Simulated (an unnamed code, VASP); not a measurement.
## CdO (Monteponite): VASP beside the unnamed code

One calculation is typed for both programs; each brings its own data sets and cutoff. How far apart do they land?

Program: the unnamed code. Level of theory: plane waves, with VASP 6.6.1 beside it; zone-centre phonons at PBEsol and zone-centre phonons at PBE. Results are calculated unless marked as measured.

### 1. Starting point

The structure is cubic, space group Fm-3m (No. 225). The conventional cell has a = 4.707 Å, b = 4.707 Å, c = 4.707 Å, α = 90.00°, β = 90.00°, γ = 90.00°. Nearest to Cd lie 6 O at 2.35 Å. O has 6 Cd at 2.35 Å nearest. Farther neighbours and most contacts between anions are not listed.

Structure file:

```cif
data_structure
_symmetry_space_group_name_H-M 'Fm-3m'
_symmetry_Int_Tables_number 225
_cell_length_a 4.7070
_cell_length_b 4.7070
_cell_length_c 4.7070
_cell_angle_alpha 90.000
_cell_angle_beta 90.000
_cell_angle_gamma 90.000
_cell_volume 104.29
loop_
_atom_site_label
_atom_site_type_symbol
_atom_site_symmetry_multiplicity
_atom_site_Wyckoff_symbol
_atom_site_fract_x
_atom_site_fract_y
_atom_site_fract_z
_atom_site_occupancy
Cd1 Cd 4 a 0.00000 0.00000 0.00000 1
O1 O 4 b 0.50000 0.00000 0.00000 1
```

### 2. The unnamed code: zone-centre phonons, PBEsol

The unnamed code runs on its default PAW (the set named soft_2) files.

Second derivatives magnify differences that forces hide, and they need a tight electronic threshold.

input.yaml

```yaml
crystal:
  lattice:
    - [0.0, 2.3535214547, 2.3535214547]
    - [2.3535214547, 0.0, 2.3535214547]
    - [2.3535214547, 2.3535214547, 0.0]
  atoms:
    - { symbol: Cd, position: [0.0, 0.0, 0.0] }
    - { symbol: O, position: [0.5, 0.5, 0.5] }
hamiltonian:
  xc: pbesol
  pseudopotentials: { kind: paw }
kpoints:
  mp_grid: { grid: [12, 12, 12] }
scf:
  occupations: { method: gaussian, width: 0.05 }
phonons:
  method: dfpt
  qpoints: [[0, 0, 0]]
```

Started as:

```bash
$ dft run input.yaml --threads 4 --pin off --max-ram 9216MiB --backend cpu --events-out ev --progress --plain --runs-dir out
```

Numbers of over 12 decimals in the logs are rounded to 6 here.

What it wrote:

```text
Engine: dft, aarch64-unknown-linux-gnu
Pseudopotentials: kind: paw
Pseudopotential: Cd, paw, valence charge 20, recommended cutoff 420 eV (normal), Cd.paw
Pseudopotential: O, paw, valence charge 6, recommended cutoff 420 eV (normal), O.paw
Functional definition: PBEsol
  exchange = pbesol_x
  correlation = pbesol_c
Crystal: 2 atoms, lattice volume = 26.073 Å³
Basis set: ecut = 420 eV, 531 PW (Γ), exchange–correlation on 48×48×48 points (8 copies of the dense FFT grid, shifted against one another)
Bands: 17, of which v1, the nominal top of the filled ones, is band 13 counted from 1 (12 counted from 0)
Symmetry: 48 space group operations
k-points: 163 of 1728 (irreducible under 8 space group operations, time reversal used)
Non-local potential: Cd, projectors of the file, l = 0: 3, l = 1: 2, l = 2: 2, l = 3: 1
Non-local potential: O, projectors of the file, l = 0: 2, l = 1: 2, l = 2: 1
PAW form: soft (Blöchl's): semilocal exchange-correlation on the pseudo side does not see the compensation charge
PAW frozen core: Cd, regenerated for the run's functional, and the local potential with it (the file was generated under x = pbe(κ = 0.804, μ = 0.219515), c = pbe(β = 0.066725))
PAW frozen core: O, regenerated for the run's functional, and the local potential with it (the file was generated under x = pbe(κ = 0.804, μ = 0.219515), c = pbe(β = 0.066725))
PAW one-centre angular grid: Cd, 590 points (default); XC on 64 Gauss nodes
PAW one-centre angular grid: O, 110 points (default); XC on 64 Gauss nodes
Initial density: superposition of atomic densities (neutral atoms: chi_scale 0, normalization atom), corrected by the library's trained network
Initial wavefunctions: pseudopotential atomic-orbital guess
Functional: x = pbesol(κ = 0.804, μ = 0.123457), c = pbesol(β = 0.046)
SCF iter   1: F=—  HF=-8744.498114 eV  |F-HF|=—  |Δ(HF+E_count)|=         —  Δρ=1.62e-2  dr2=5.82e-2  ethr=1.77e-3  ⟨swp⟩=5.2  Hψ=12472  notcnv=0
preconditioner: auto → none  [insulator: Δε(μ)=0.194 eV  Ē_g=15.199 eV  σ=0.050 eV  W_gap=0.92  n_scr=14 (ndim 8)  ℏωp=30.9 eV  f_vac=0.002  D(μ)=0.07/eV (n_scr^D=0)  ε∞_Penn≈5.1]
SCF iter   2: F=—  HF=-8744.485205 eV  |F-HF|=—  |Δ(HF+E_count)|=   1.29e-2  Δρ=5.52e-3  dr2=8.54e-3  ethr=2.24e-4  ⟨swp⟩=2.0  Hψ=4722  notcnv=0
SCF iter   3: F=—  HF=-8744.483317 eV  |F-HF|=—  |Δ(HF+E_count)|=   1.89e-3  Δρ=1.47e-3  dr2=3.48e-4  ethr=3.28e-5  ⟨swp⟩=2.1  Hψ=3763  notcnv=0
SCF iter   4: F=—  HF=-8744.483207 eV  |F-HF|=—  |Δ(HF+E_count)|=   1.09e-4  Δρ=3.99e-4  dr2=2.08e-5  ethr=1.34e-6  ⟨swp⟩=2.7  Hψ=5244  notcnv=0
SCF iter   5: F=—  HF=-8744.483197 eV  |F-HF|=—  |Δ(HF+E_count)|=   1.02e-5  Δρ=2.44e-5  dr2=6.54e-8  ethr=7.99e-8  ⟨swp⟩=2.1  Hψ=4218  notcnv=0
SCF iter   6: F=—  HF=-8744.483201 eV  |F-HF|=—  |Δ(HF+E_count)|=   4.29e-6  Δρ=4.97e-6  dr2=3.89e-9  ethr=2.52e-10  ⟨swp⟩=2.0  Hψ=4239  notcnv=0
SCF iter   7: F=—  HF=-8744.483201 eV  |F-HF|=—  |Δ(HF+E_count)|=  4.62e-10  Δρ=2.87e-7  dr2=1.28e-11  ethr=1.50e-11  ⟨swp⟩=2.2  Hψ=4208  notcnv=0
SCF iter   8: F=-8744.483201 eV  HF=-8744.483201 eV  |F-HF|=0.00e0  |Δ(HF+E_count)|=  5.46e-12  Δρ=2.37e-8  dr2=9.09e-14  ethr=1.00e-12  ⟨swp⟩=4.6  Hψ=9313  notcnv=0
SCF 1 converged in 8 iterations: F = -8744.483201 eV  dr2 = 9.09e-14
  greatest PAW one-centre occupation: 1.000 electrons in one spin orbital (limit 2), on the Cd atom at site 0 (counted from 0), in its partial waves of l = 0
DFPT response loops at Γ: preconditioner auto → Kerker (q_TF=auto, 2.727 Å⁻¹) (partly filled bands, converged f_vac=0.000); β = 1.00, the filter's whole step (`scf.mixing.beta` (0.50) is not read by the response loops under this deck's `scf.mixing.preconditioner`; to damp them name `kerker` or `kerker_dos`, under which they read `scf.mixing.beta`, and type it under 1.00, their step now; both keys bind the ground state too); Broyden in place of MSR1
SCF converged after 8 iterations
Free energy (F): -8744.483201 eV
Harris-Foulkes:  -8744.483201 eV  (|F-HF|=0.00e0)
Internal energy: -8744.483116 eV  (E = F + TS)
E sigma→0 (E₀):  -8744.483158 eV
Entropy (-TS):   -0.000085 eV (-0.043 meV/atom)
Fermi energy:    12.486397 eV
--- Per-component energies (eV) ---
  E_band       = -357.020150
  E_kinetic    = 678.547140
  E_local      = -3043.939511  (includes V_loc(G=0)·N_el)
  E_nonlocal   = 87.208360
  E_hartree    = 1406.484838
  E_xc         = -247.694485
  E_vxc        = -313.751835  (∫ρ·V_xc dr)
  E_paw        = -4167.787251  (= ΣΔE_a)
  E_vpaw       = -578.056360  (= ΣTr[D̂ρ^β])
  E_aug_tail   = 0.002376  (compensation charges beyond the density's cutoff)
  E_ewald      = -3457.681831
  E_core_change = 0.377248  (= ΣΔE_core)
  E_smearing   = -0.000085  (= −TS)
  E_closure    = 0.000000  (closes the sum)
  Σ components = -8744.483201   (vs F -8744.483201, Δ=0.00e0)
--- Band table (eV; the first three rows and the last of 163) ---
  k-point 0: bands = [... 9 lower, 6.0892, 11.0635, 11.0635, 11.0635, 11.9120, 26.7336, 29.2881, 29.2881]
  k-point 1: bands = [... 9 lower, 6.0379, 10.3445, 11.1637, 11.1637, 12.7323, 26.0178, 28.5625, 28.6606]
  k-point 2: bands = [... 9 lower, 6.0014, 9.5160, 11.4283, 11.4283, 13.8769, 24.2809, 27.4181, 27.4181]
  k-point 162: bands = [... 9 lower, 6.6870, 9.4226, 9.4226, 10.5443, 18.3383, 21.2021, 21.2021, 23.0257]
--- Phonons (Γ-DFPT): 2 representative perturbations + reference, on 163 of 1728 k-points (Σ response iterations 8) ---
  k mesh reduced under 8 symmetry operations, with k and −k counted as one. Each operation leaves every solved perturbation unchanged. A smaller set is not used because it would not reduce the number of displacements times k-points to solve
  ASR residual: 1.965e-5 → 0.000e0 eV/Å²; symmetrization residual: 1.686e-6 eV/Å²
  ASR residual per site (eV/Å²): 2.50e-6 1.96e-5
  Γ frequencies (cm⁻¹): 0.00 0.00 0.00 243.45 243.45 243.45
  non-analytic LO–TO correction: not included (Born effective charges unavailable; polar crystals: no LO–TO splitting at Γ)
--- Phonons (arbitrary-q DFPT): 1 explicit q-point ---
  q = [0, 0, 0] (of the zone-centre solve; hermiticity 1.10e-6, symmetrization 1.58e-12): -0.00 0.00 0.00 243.45 243.45 243.45
  sum rule: each row above includes the acoustic sum rule's correction from the zone centre's row sums; it moved no ω² by more than (0.58 cm⁻¹)²
```

Run time: 5.7 s. Hardware: 4 threads of Arm Neoverse V1, shared host; peak memory 0.48 GiB; 21 s of CPU time.

### 3. VASP: zone-centre phonons, PBEsol

The same cell, functional, mesh and smearing now go to VASP, with its own data sets and cutoff.

Lines of VASP's logs that name or quote its potential files are left out.

INCAR

```
SYSTEM = CdO
PREC = Accurate
ENCUT = 520
EDIFF = 1E-08
NELM = 100
ISMEAR = 0
SIGMA = 0.05
LREAL = .FALSE.
ALGO = Normal
GGA = PS
NBANDS = 15
LORBIT = 11
LWAVE = .FALSE.
LCHARG = .FALSE.
KPAR = 4
IBRION = 8
ISIF = 2
```

POSCAR

```
CdO
1.0
    0.0000000000      2.3535214547      2.3535214547
    2.3535214547      0.0000000000      2.3535214547
    2.3535214547      2.3535214547      0.0000000000
Cd O
1 1
Direct
    0.0000000000      0.0000000000      0.0000000000
    0.5000000000      0.5000000000      0.5000000000
```

KPOINTS

```
Automatic mesh
0
Gamma
12 12 12
0 0 0
```

The projector-augmented-wave data sets are Cd and O (PBE family, release 64).

Started as:

```bash
$ mpirun -np 4 vasp_std
```

What it wrote:

```text
[banner, memory and clock lines left out]
running    4 mpi-ranks, on    1 nodes
 distrk:  each k-point on    1 cores,    4 groups
 distr:  one band on    1 cores,    1 groups

 POSCAR found type information on POSCAR CdO
 POSCAR found :  2 types and       2 ions
|                                                                             |
|               ----> ADVICE to this user running VASP <----                  |
|                                                                             |
|     You enforced a specific xc type in the INCAR file but a different       |
|     [... a line on the potential file left out ...]
|     I HOPE YOU KNOW WHAT YOU ARE DOING!                                     |
|                                                                             |

 LDA part: xc-table for (Slater+PW92), standard interpolation
 POSCAR, INCAR and KPOINTS ok, starting setup
 FFT: planning ... GRIDC
 FFT: planning ... GRID_SOFT
 FFT: planning ... GRID
 WAVECAR not read
 entering main loop
       N       E                     dE             d eps       ncg     rms          rms(c)
DAV:   1     0.112444403831E+03    0.11244E+03   -0.10530E+04  2296   0.123E+03
DAV:   2    -0.659242788189E+01   -0.11904E+03   -0.10958E+03  2433   0.298E+02
DAV:   3    -0.100665272368E+02   -0.34741E+01   -0.34674E+01  2510   0.559E+01
DAV:   4    -0.100751202227E+02   -0.85930E-02   -0.85928E-02  2699   0.276E+00
DAV:   5    -0.100751439638E+02   -0.23741E-04   -0.23741E-04  2713   0.128E-01    0.988E+00
DAV:   6    -0.857577271419E+01    0.14994E+01   -0.44164E+00  2959   0.381E+01    0.896E+00
DAV:   7    -0.852895492094E+01    0.46818E-01   -0.59955E-01  2237   0.778E+00    0.470E+00
DAV:   8    -0.850793148174E+01    0.21023E-01   -0.10988E-01  2244   0.298E+00    0.646E-01
DAV:   9    -0.850403177908E+01    0.38997E-02   -0.79301E-03  2503   0.928E-01    0.132E-01
DAV:  10    -0.850400065441E+01    0.31125E-04   -0.11028E-03  2272   0.331E-01    0.505E-02
DAV:  11    -0.850402392297E+01   -0.23269E-04   -0.44798E-05  2657   0.691E-02    0.122E-02
DAV:  12    -0.850402153593E+01    0.23870E-05   -0.64892E-06  2647   0.336E-02    0.367E-03
DAV:  13    -0.850402144191E+01    0.94023E-07   -0.33831E-07  2384   0.663E-03    0.124E-03
DAV:  14    -0.850402137607E+01    0.65836E-07   -0.83341E-08  2538   0.275E-03    0.496E-04
DAV:  15    -0.850402137414E+01    0.19249E-08   -0.30329E-09  1339   0.550E-04
   1 F= -.85040214E+01 E0= -.85039784E+01  d E =-.860303E-04
 Linear response reoptimize wavefunctions to high precision
DAV:   1    -0.850402137535E+01   -0.12051E-08   -0.33325E-10  1500   0.183E-04
DAV:   2    -0.850402137530E+01    0.48658E-10   -0.13822E-11  1227   0.369E-05
 Linear response DOF=           2
 Linear response progress:
  Degree of freedom:   1/  2
       N       E                     dE             d eps       ncg     rms          rms(c)
RMM:   1    -0.428351009101E+00   -0.42835E+00   -0.20412E-01  7455   0.349E+00
RMM:   2    -0.427111779631E+00    0.12392E-02   -0.32807E-03  7410   0.432E-01    0.938E-02
RMM:   3    -0.426475855612E+00    0.63592E-03   -0.10487E-04  8166   0.747E-02    0.478E-02
RMM:   4    -0.425860742214E+00    0.61511E-03   -0.60065E-05  8038   0.577E-02    0.105E-02
RMM:   5    -0.425730979003E+00    0.12976E-03   -0.87324E-07  7449   0.902E-03    0.250E-03
RMM:   6    -0.425736281514E+00   -0.53025E-05   -0.12725E-07  8024   0.257E-03    0.509E-04
RMM:   7    -0.425739522817E+00   -0.32413E-05   -0.70585E-09  8264   0.593E-04    0.134E-04
RMM:   8    -0.425739378253E+00    0.14456E-06   -0.61668E-09  8402   0.132E-04    0.666E-05
RMM:   9    -0.425739177324E+00    0.20093E-06   -0.55506E-09  8438   0.867E-05    0.238E-05
RMM:  10    -0.425739010901E+00    0.16642E-06   -0.59004E-09  8402   0.685E-05    0.800E-06
RMM:  11    -0.425739034265E+00   -0.23364E-07   -0.60142E-09  8220   0.555E-05    0.272E-07
RMM:  12    -0.425739034922E+00   -0.65692E-09   -0.11418E-08  5086   0.475E-05    0.159E-07
 first order change of Fermi-energy  -0.50659E-03
 force on displaced ion       1 direction 1 :  -3.464   0.000   0.000
 Linear response progress:
  Degree of freedom:   2/  2
       N       E                     dE             d eps       ncg     rms          rms(c)
RMM:   1    -0.357708831474E+00   -0.35771E+00    0.34587E-01  9473   0.356E+00
RMM:   2    -0.356406349910E+00    0.13025E-02   -0.19803E-03  7370   0.400E-01    0.912E-02
RMM:   3    -0.357216044591E+00   -0.80969E-03   -0.15317E-04  7326   0.866E-02    0.516E-02
RMM:   4    -0.358294537184E+00   -0.10785E-02   -0.15161E-04  7351   0.862E-02    0.129E-02
RMM:   5    -0.358273789725E+00    0.20747E-04   -0.33145E-06  7928   0.163E-02    0.213E-03
RMM:   6    -0.358268751179E+00    0.50385E-05   -0.47287E-08  8088   0.143E-03    0.136E-03
RMM:   7    -0.358264742497E+00    0.40087E-05   -0.17375E-08  7970   0.758E-04    0.123E-04
RMM:   8    -0.358264545383E+00    0.19711E-06   -0.11279E-08  8142   0.159E-04    0.500E-05
RMM:   9    -0.358263987209E+00    0.55817E-06   -0.10645E-08  8169   0.113E-04    0.148E-05
RMM:  10    -0.358263841172E+00    0.14604E-06   -0.10719E-08  7921   0.688E-05    0.636E-06
RMM:  11    -0.358263851657E+00   -0.10485E-07   -0.24542E-09  6858   0.530E-05    0.561E-07
RMM:  12    -0.358263851930E+00   -0.27365E-09   -0.66525E-10  3805   0.492E-05    0.229E-07
 first order change of Fermi-energy   0.20321E-02
 force on displaced ion       2 direction 1 :  -3.464   0.000   0.000
 Linear response finished
```

OUTCAR, selected parts (step 3):

```text
ion  position               nearest neighbor table
   1  0.000  0.000  0.000-   2 2.35   2 2.35   2 2.35   2 2.35   2 2.35   2 2.35
   2  0.500  0.500  0.500-   1 2.35   1 2.35   1 2.35   1 2.35   1 2.35   1 2.35

  LATTYP: Found a face centered cubic cell.
 ALAT       =     4.7070429094

 Subroutine GETGRP returns: Found 48 space group operations
 (whereof 48 operations were pure point group operations)

The static configuration has the point symmetry O_h .

 Found     72 irreducible k-points:

   k-points           NKPTS =     72   k-points in BZ     NKDIM =     72   number of bands    NBANDS=     15

   dimension x,y,z NGX =    28 NGY =   28 NGZ =   28
   dimension x,y,z NGXF=    56 NGYF=   56 NGZF=   56

   ENCUT  =  520.0 eV  38.22 Ry    6.18 a.u.   6.19  6.19  6.19*2*pi/ulx,y,z

   NELECT =      18.0000    total number of electrons

 k-points in reciprocal lattice and weights: Automatic mesh
   0.00000000  0.00000000  0.00000000       0.001
   0.08333333  0.00000000  0.00000000       0.005
   0.16666667  0.00000000  0.00000000       0.005
   0.25000000  0.00000000  0.00000000       0.005
   0.33333333  0.00000000  0.00000000       0.005
   0.41666667  0.00000000  0.00000000       0.005
   0.50000000  0.00000000  0.00000000       0.002
   0.08333333  0.08333333  0.00000000       0.003
   0.16666667  0.08333333  0.00000000       0.014
[...]
-0.33333333  0.50000000  0.16666667       0.007
  -0.25000000  0.50000000  0.25000000       0.003

 average (electrostatic) potential at core
       1 -37.6247       2 -72.0626

  Total        0.0000945      0.0000945      0.0000945      0.0000000     -0.0000000     -0.0000000
  in kB        0.0058080      0.0058080      0.0058080      0.0000000     -0.0000000     -0.0000000
  external PRESSURE =       0.0058080 kB  Pullay stress =       0.0000000 kB

  energy-cutoff  :      520.00
  volume of cell :       26.07
      direct lattice vectors                 reciprocal lattice vectors
     0.000000000  2.353521455  2.353521455    -0.212447607  0.212447607  0.212447607
     2.353521455  0.000000000  2.353521455     0.212447607 -0.212447607  0.212447607
     2.353521455  2.353521455  0.000000000     0.212447607  0.212447607 -0.212447607

 POSITION                                       TOTAL-FORCE (eV/Angst)
 -----------------------------------------------------------------------------------
      0.00000      0.00000      0.00000        -0.000000     -0.000000     -0.000000
      2.35352      2.35352      2.35352         0.000000      0.000000      0.000000
 -----------------------------------------------------------------------------------
    total drift:                                0.000000      0.000000      0.000000

 Eigenvectors and eigenvalues of the dynamical matrix
 ----------------------------------------------------

   1 f  =    7.774949 THz    48.851446 2PiTHz  259.344388 cm-1    32.154592 meV
             X         Y         Z           dx          dy          dz
      0.000000  0.000000  0.000000    -0.352967    0.000000    0.000000
      2.353521  2.353521  2.353521     0.935636    0.000000    0.000000

   2 f  =    7.774949 THz    48.851446 2PiTHz  259.344388 cm-1    32.154592 meV
             X         Y         Z           dx          dy          dz
      0.000000  0.000000  0.000000     0.000000    0.000000   -0.352967
      2.353521  2.353521  2.353521     0.000000    0.000000    0.935636

   3 f  =    7.774949 THz    48.851446 2PiTHz  259.344388 cm-1    32.154592 meV
             X         Y         Z           dx          dy          dz
      0.000000  0.000000  0.000000    -0.000000    0.352967    0.000000
      2.353521  2.353521  2.353521     0.000000   -0.935636    0.000000

   4 f/i=    0.000168 THz     0.001053 2PiTHz    0.005592 cm-1     0.000693 meV
             X         Y         Z           dx          dy          dz
      0.000000  0.000000  0.000000    -0.000000   -0.935636    0.000000
      2.353521  2.353521  2.353521     0.000000   -0.352967    0.000000

   5 f/i=    0.000168 THz     0.001053 2PiTHz    0.005592 cm-1     0.000693 meV
             X         Y         Z           dx          dy          dz
      0.000000  0.000000  0.000000     0.935636    0.000000    0.000000
      2.353521  2.353521  2.353521     0.352967    0.000000    0.000000

   6 f/i=    0.000168 THz     0.001053 2PiTHz    0.005592 cm-1     0.000693 meV
             X         Y         Z           dx          dy          dz
      0.000000  0.000000  0.000000     0.000000    0.000000    0.935636
      2.353521  2.353521  2.353521     0.000000    0.000000    0.352967

 ELASTIC MODULI CONTR FROM IONIC RELAXATION (kBar)
 Direction    XX          YY          ZZ          XY          YZ          ZX
 --------------------------------------------------------------------------------
 XX           0.0000      0.0000      0.0000      0.0000      0.0000      0.0000
 YY           0.0000      0.0000      0.0000      0.0000      0.0000      0.0000
 ZZ           0.0000      0.0000      0.0000      0.0000      0.0000      0.0000
 XY           0.0000      0.0000      0.0000      0.0000      0.0000      0.0000
 YZ           0.0000      0.0000      0.0000      0.0000      0.0000      0.0000
 ZX           0.0000      0.0000      0.0000      0.0000      0.0000      0.0000
 --------------------------------------------------------------------------------
```

### 4. Differences

Known differences besides the PAW data sets themselves: the data sets hold 26 valence electrons in the unnamed code (default PAW (the set named soft_2) files) and 18 in VASP; the cutoff is 420 eV in the unnamed code and 520 eV in VASP; the unnamed code makes its cores anew for this functional, VASP keeps those of its PBE data sets; VASP leaves aspherical gradient terms in its spheres out (LASPH is not set), the unnamed code keeps them. Total energies have different zeros and are not compared.

The two programs side by side:

```tsv
quantity	unnamed code	VASP	difference
mode 4 to 6 (cm⁻¹)	243.4	259.3	-6.13 %
```

### 5. What moves the difference

The difference is large enough to ask for its cause, so further runs change the set-up of one program at a time, as the table lists.

```tsv
run	difference in mode 4 to 6 (%)
as above	-6.1
cores kept as stored, as VASP does, whose cores stay as stored	-6.1
The unnamed code's all-electron LAPW method	-5.6
The unnamed code's larger PAW set (cutoff 900 eV)	-5.6
norm-conserving potentials (cutoff 1388 eV)	-5.5
```

Wall times of the further runs, in the table's order: the unnamed code 5.7 s, the unnamed code 34 s, the unnamed code 15 s and the unnamed code 29 s, on 4 threads of Arm Neoverse V1, shared host.

[end of part 1 of 2]

[Lines on the potential files, build, host, timing and source positions are cut from VASP's logs without a mark.]

[Logs are printed without paths, hosts, clocks, repeated set-up lines and the standing remarks that a program may print on its own settings, such as how far it seeks lower states.]

[Hosts, paths, dates, database ids (printed as entryN), source tags and the programs' standing remarks are cut or masked in the printed files.]
